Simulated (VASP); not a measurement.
# EuCuSb (P6_3/mmc) in VASP: single point with PBEsol+U

Aim: the single point of EuCuSb with PBEsol+U.

All numbers are computed with VASP 6.6.1; they aren't measurements. Logs are shortened: lines on timing, memory, paths and dates and some standing lists are left out, and cuts for length are marked.

**1. The crystal as given**

The structure is hexagonal, space group P6_3/mmc (No. 194). Conventional cell: a = 4.474 Å, b = 4.474 Å, c = 8.570 Å, α = 90.00°, β = 90.00°, γ = 120.00°. Eu (site symmetry -3m) has 6 Cu at 3.36 Å and 6 Sb at 3.36 Å as nearest neighbours. Around Cu (site symmetry -6m2) lie 3 Sb at 2.58 Å. Around Sb (site symmetry -6m2) lie 3 Cu at 2.58 Å.

The cell is a database's computed one.

**2. Single point, PBEsol+U, collinear spin, typed start**

File INCAR:

```
SYSTEM = EuCuSb
PREC     = Accurate       ! precision mode
ENCUT    = 520            ! plane-wave cutoff, eV
EDIFF    = 1E-7           ! SCF threshold, eV
ISMEAR   = -1             ! smearing method
SIGMA    = 0.05           ! smearing width, eV
LREAL    = .FALSE.        ! projectors in reciprocal space
LASPH    = .TRUE.         ! aspherical terms in the spheres
NELM     = 150            ! most SCF steps
ALGO     = Normal         ! electronic algorithm
ISIF     = 2              ! what is computed and relaxed
LWAVE    = .FALSE.        ! write WAVECAR
LCHARG   = .FALSE.        ! write CHGCAR
ISPIN    = 2              ! spin polarisation
MAGMOM   = 7 -7 0 0 0 0   ! initial moments
LORBIT   = 11             ! projections on sites
LMAXMIX  = 6              ! l up to which the mixer works
LDAU     = .TRUE.         ! DFT+U
LDAUTYPE = 2            
LDAUL    = 3 -1 -1        ! shell
LDAUU    = 4.8 0 0        ! U, eV
LDAUJ    = 0 0 0        
LDAUPRINT= 1            
GGA      = PS             ! functional
NBANDS   = 46             ! bands
KPAR     = 4
```

File KPOINTS:

```
Automatic mesh
0
G
  12 12 6
  0 0 0
```

File POSCAR:

```
EuCuSb
1.0
    4.4738400720      0.0000000000      0.0000000000
   -2.2369200360      3.8744591548      0.0000000000
    0.0000000000      0.0000000000      8.5702104800
Eu Cu Sb
2 2 2
Direct
    0.0000000000      0.0000000000      0.0000000000
    0.0000000000      0.0000000000      0.5000000000
    0.3333333300      0.6666666700      0.7500000000
    0.6666666700      0.3333333300      0.2500000000
    0.3333333300      0.6666666700      0.2500000000
    0.6666666700      0.3333333300      0.7500000000
```

Potentials or basis: VASP PAW PBE potentials, release 64 (Eu, Cu, Sb).

The run is started by

```bash
$ cat potpaw_PBE.64/Eu/POTCAR potpaw_PBE.64/Cu/POTCAR potpaw_PBE.64/Sb/POTCAR > POTCAR
$ mpirun -np 4 vasp_std > vasp.out
```

OUTCAR:

```text
SYSTEM = EuCuSb
   PREC = Accurate
   ENCUT = 520
   EDIFF = 1E-7
   ISMEAR = -1
   LREAL = .FALSE.
   LASPH = .TRUE.
   NELM = 150
   ISIF = 2
   ISPIN = 2
   LORBIT = 11
   GGA = PS

 ion  position               nearest neighbor table
   1  0.000  0.000  0.000-   5 3.36   6 3.36   5 3.36   6 3.36   6 3.36   5 3.36
   2  0.000  0.000  0.500-   5 3.36   6 3.36   5 3.36   6 3.36   6 3.36   5 3.36
   3  0.333  0.667  0.750-   6 2.58   6 2.58   6 2.58
   4  0.667  0.333  0.250-   5 2.58   5 2.58   5 2.58
   5  0.333  0.667  0.250-   4 2.58   4 2.58   4 2.58   1 3.36   2 3.36   2 3.36   1 3.36   2 3.36
                             1 3.36
   6  0.667  0.333  0.750-   3 2.58   3 2.58   3 2.58   1 3.36   2 3.36   1 3.36   2 3.36   1 3.36
                             2 3.36

  LATTYP: Found a hexagonal cell.
 ALAT       =     4.4738400720
 C/A-ratio  =     1.9156273676

  Lattice vectors:

 A1 = (   4.4738400720,   0.0000000000,   0.0000000000)
 A2 = (  -2.2369200360,   3.8744591548,   0.0000000000)
 A3 = (   0.0000000000,   0.0000000000,   8.5702104800)

Analysis of symmetry for initial positions (statically):
=====================================================================
 Subroutine PRICEL returns:
 Original cell was already a primitive cell.

 Routine SETGRP: Setting up the symmetry group for a
 hexagonal supercell.

 Subroutine GETGRP returns: Found 24 space group operations
 (whereof 12 operations were pure point group operations)
 out of a pool of 24 trial point group operations.

The static configuration has the point symmetry D_3d.
 The point group associated with its full space group is D_6h.

Analysis of symmetry for dynamics (positions and initial velocities):
=====================================================================
 Subroutine PRICEL returns:
 Original cell was already a primitive cell.

 Routine SETGRP: Setting up the symmetry group for a
 hexagonal supercell.

 Subroutine GETGRP returns: Found 24 space group operations
[... 249 lines left out ...]
  o =  0.9733  v =  0.0000  0.0000  0.0000  0.0000  0.0000  0.0000  0.0000  0.0000 -0.0000 -0.8313 -0.0000  0.0000  0.5559  0.0000      0.0000  0.0000  0.0000  0.0000  0.0000  0.0000  0.0000  0.0000  0.0000  0.0000  0.0000  0.0000  0.0000  0.0000
  o =  0.9733  v =  0.0000  0.0000  0.0000  0.0000  0.0000  0.0000  0.0000  0.0000 -0.5559  0.0000 -0.0000  0.8313 -0.0000  0.0000      0.0000  0.0000  0.0000  0.0000  0.0000  0.0000  0.0000  0.0000  0.0000  0.0000  0.0000  0.0000  0.0000  0.0000
  o =  0.9757  v =  0.0000  0.0000  0.0000  0.0000  0.0000  0.0000  0.0000  0.0000 -0.0000 -0.0000 -0.0000  0.0000  0.0000 -1.0000      0.0000  0.0000  0.0000  0.0000  0.0000  0.0000  0.0000  0.0000  0.0000  0.0000  0.0000  0.0000  0.0000  0.0000

 number of electron      66.0000013 magnetization      -0.0000000

 Free energy of the ion-electron system (eV)
  ---------------------------------------------------
  ext. energy  EPLUGINS =         0.00000000
  ---------------------------------------------------
  free energy    TOTEN  =       -44.15936870 eV

  energy without entropy =      -44.15231751  energy(sigma->0) =      -44.15584311

 E-fermi :   5.3496     XC(G=0): -10.3192

 val. band max:        5.3364392235   @ k =   0.0833   0.0000   0.1667
 cond. band min:       5.3719796087   @ k =   0.5000  -0.0000   0.3333
 fundamental gap:      0.0355403852
 Fermi energy:         5.3496065679

 spin component 1

 k-point     1 :       0.0000    0.0000    0.0000
  band No.  band energies     occupation
      1     -35.1567      1.00000
      2     -32.0375      1.00000
      3     -14.1724      1.00000
      4     -14.0604      1.00000
      5     -14.0604      1.00000
      6     -11.9433      1.00000
[... 2297 lines left out ...]
     44      10.6647      0.00000
     45      10.7369      0.00000

 [... further k-points ...]

 [bands above 45 left out]

------------------------ aborting loop because EDIFF is reached ----------------------------------------

  FORCE on cell =-STRESS in cart. coord.  units (eV):
  Direction    XX          YY          ZZ          XY          YZ          ZX
  --------------------------------------------------------------------------------------
  -------------------------------------------------------------------------------------
  Total       -1.0451771     -1.0451771     -1.0345880      0.0000000     -0.0000000      0.0000000
  in kB      -11.2724270    -11.2724270    -11.1582218      0.0000000     -0.0000000      0.0000000
  external PRESSURE =     -11.2343586 kB  Pullay stress =       0.0000000 kB

 VOLUME and BASIS-vectors are now :
 -----------------------------------------------------------------------------
  energy-cutoff  :      520.00
  volume of cell :      148.55
      direct lattice vectors                 reciprocal lattice vectors
     4.473840072  0.000000000  0.000000000     0.223521624  0.129050270  0.000000000
    -2.236920036  3.874459155  0.000000000     0.000000000  0.258100540  0.000000000
     0.000000000  0.000000000  8.570210480     0.000000000  0.000000000  0.116683249

 POSITION                                       TOTAL-FORCE (eV/Angst)
 -----------------------------------------------------------------------------------
      0.00000      0.00000      0.00000        -0.000000      0.000000     -0.000000
      0.00000      0.00000      4.28511        -0.000000      0.000000     -0.000000
     -0.00000      2.58297      6.42766         0.000000     -0.000000      0.000000
      2.23692      1.29149      2.14255         0.000000      0.000000      0.000000
     -0.00000      2.58297      2.14255         0.000000      0.000000     -0.000000
      2.23692      1.29149      6.42766        -0.000000     -0.000000     -0.000000
 -----------------------------------------------------------------------------------
    total drift:                               -0.000000      0.000000      0.000000

  FREE ENERGIE OF THE ION-ELECTRON SYSTEM (eV)
  ---------------------------------------------------
  free  energy   TOTEN  =       -44.1593687045 eV

  energy  without entropy=      -44.1523175099  energy(sigma->0) =      -44.15584311

 total charge

# of ion       s       p       d       f       tot
--------------------------------------------------
    1        2.028   5.740   0.269   6.796  14.833
    2        2.028   5.740   0.269   6.796  14.833
    3        0.445   0.323   9.204   0.000   9.973
    4        0.445   0.323   9.204   0.000   9.973
    5        1.098   1.403   0.031   0.000   2.531
    6        1.098   1.403   0.031   0.000   2.531
--------------------------------------------------
tot          7.143  14.932  19.007  13.591  54.672

 magnetization (x)

# of ion       s       p       d       f       tot
--------------------------------------------------
    1       -0.011  -0.102   0.057   6.782   6.727
    2        0.011   0.102  -0.057  -6.782  -6.727
    3        0.000   0.000   0.000   0.000   0.000
    4        0.000   0.000   0.000   0.000   0.000
    5        0.000   0.000   0.000   0.000   0.000
    6        0.000   0.000   0.000   0.000   0.000
--------------------------------------------------
tot          0.000   0.000   0.000   0.000   0.000
```

Run time: 7.5 min. Hardware: 4 MPI ranks of Intel Xeon Platinum 8559C (Emerald Rapids), shared host; peak memory 0.94 GiB.

What came out:

* Free energy: -44.1594 eV
* Pressure: -1.1 GPa
* Band gap on the k mesh: none (metal or under the smearing width)
* Net moment: 0.00 μB per cell
* Site moments: Eu +6.73, -6.73; Cu +0.00; Sb +0.00 μB
* Valence electrons inside the program's atomic spheres: Eu 14.83; Cu 9.97; Sb 2.53

Levels at points of the mesh, in eV from the Fermi level:
Spin up:
```
           k point  band 29  band 30  band 31  band 32  band 33  band 34  band 35  band 36  band 37  band 38
(0.00, 0.00, 0.00)    -0.74    -0.74    -0.60     0.44     0.44     0.60     1.17     1.22     1.49     1.49
(0.50, 0.00, 0.00)    -1.03    -1.02    -1.01    -0.94    -0.82    -0.05     0.15     2.41     3.43     3.47
(0.00, 0.00, 0.50)    -0.99    -0.42    -0.42    -0.11    -0.11     1.05     1.28     1.93     1.93     2.39
(0.50, 0.00, 0.50)    -1.03    -1.02    -1.01    -0.90    -0.88     0.06     0.31     1.44     1.72     3.95
```
Spin down:
| k point | band 30 | band 31 | band 32 | band 33 | band 34 | band 35 | band 36 | band 37 |
| --- | --- | --- | --- | --- | --- | --- | --- | --- |
| (0.00, 0.00, 0.00) | -0.74 | -0.60 | 0.44 | 0.44 | 0.60 | 1.17 | 1.22 | 1.49 |
| (0.50, 0.00, 0.00) | -1.02 | -1.01 | -0.94 | -0.82 | -0.05 | 0.15 | 2.41 | 3.43 |
| (0.00, 0.00, 0.50) | -0.42 | -0.42 | -0.11 | -0.11 | 1.05 | 1.28 | 1.93 | 1.93 |
| (0.50, 0.00, 0.50) | -1.02 | -1.01 | -0.90 | -0.88 | 0.06 | 0.31 | 1.44 | 1.72 |

Eigenvalues of the final occupation matrices:
```csv
site,spin,trace,eigenvalues
site 1 f,1,6.80,0.97 0.97 0.97 0.97 0.97 0.97 0.98
site 1 f,2,0.01,0.00 0.00 0.00 0.00 0.00 0.00 0.00
site 2 f,1,0.01,0.00 0.00 0.00 0.00 0.00 0.00 0.00
site 2 f,2,6.80,0.97 0.97 0.97 0.97 0.97 0.97 0.98
```

Caveat: the PAW data sets were made with another functional, which shifts forces and pressure a little; spin-orbit coupling is left out, which moves the levels of the heavy elements.
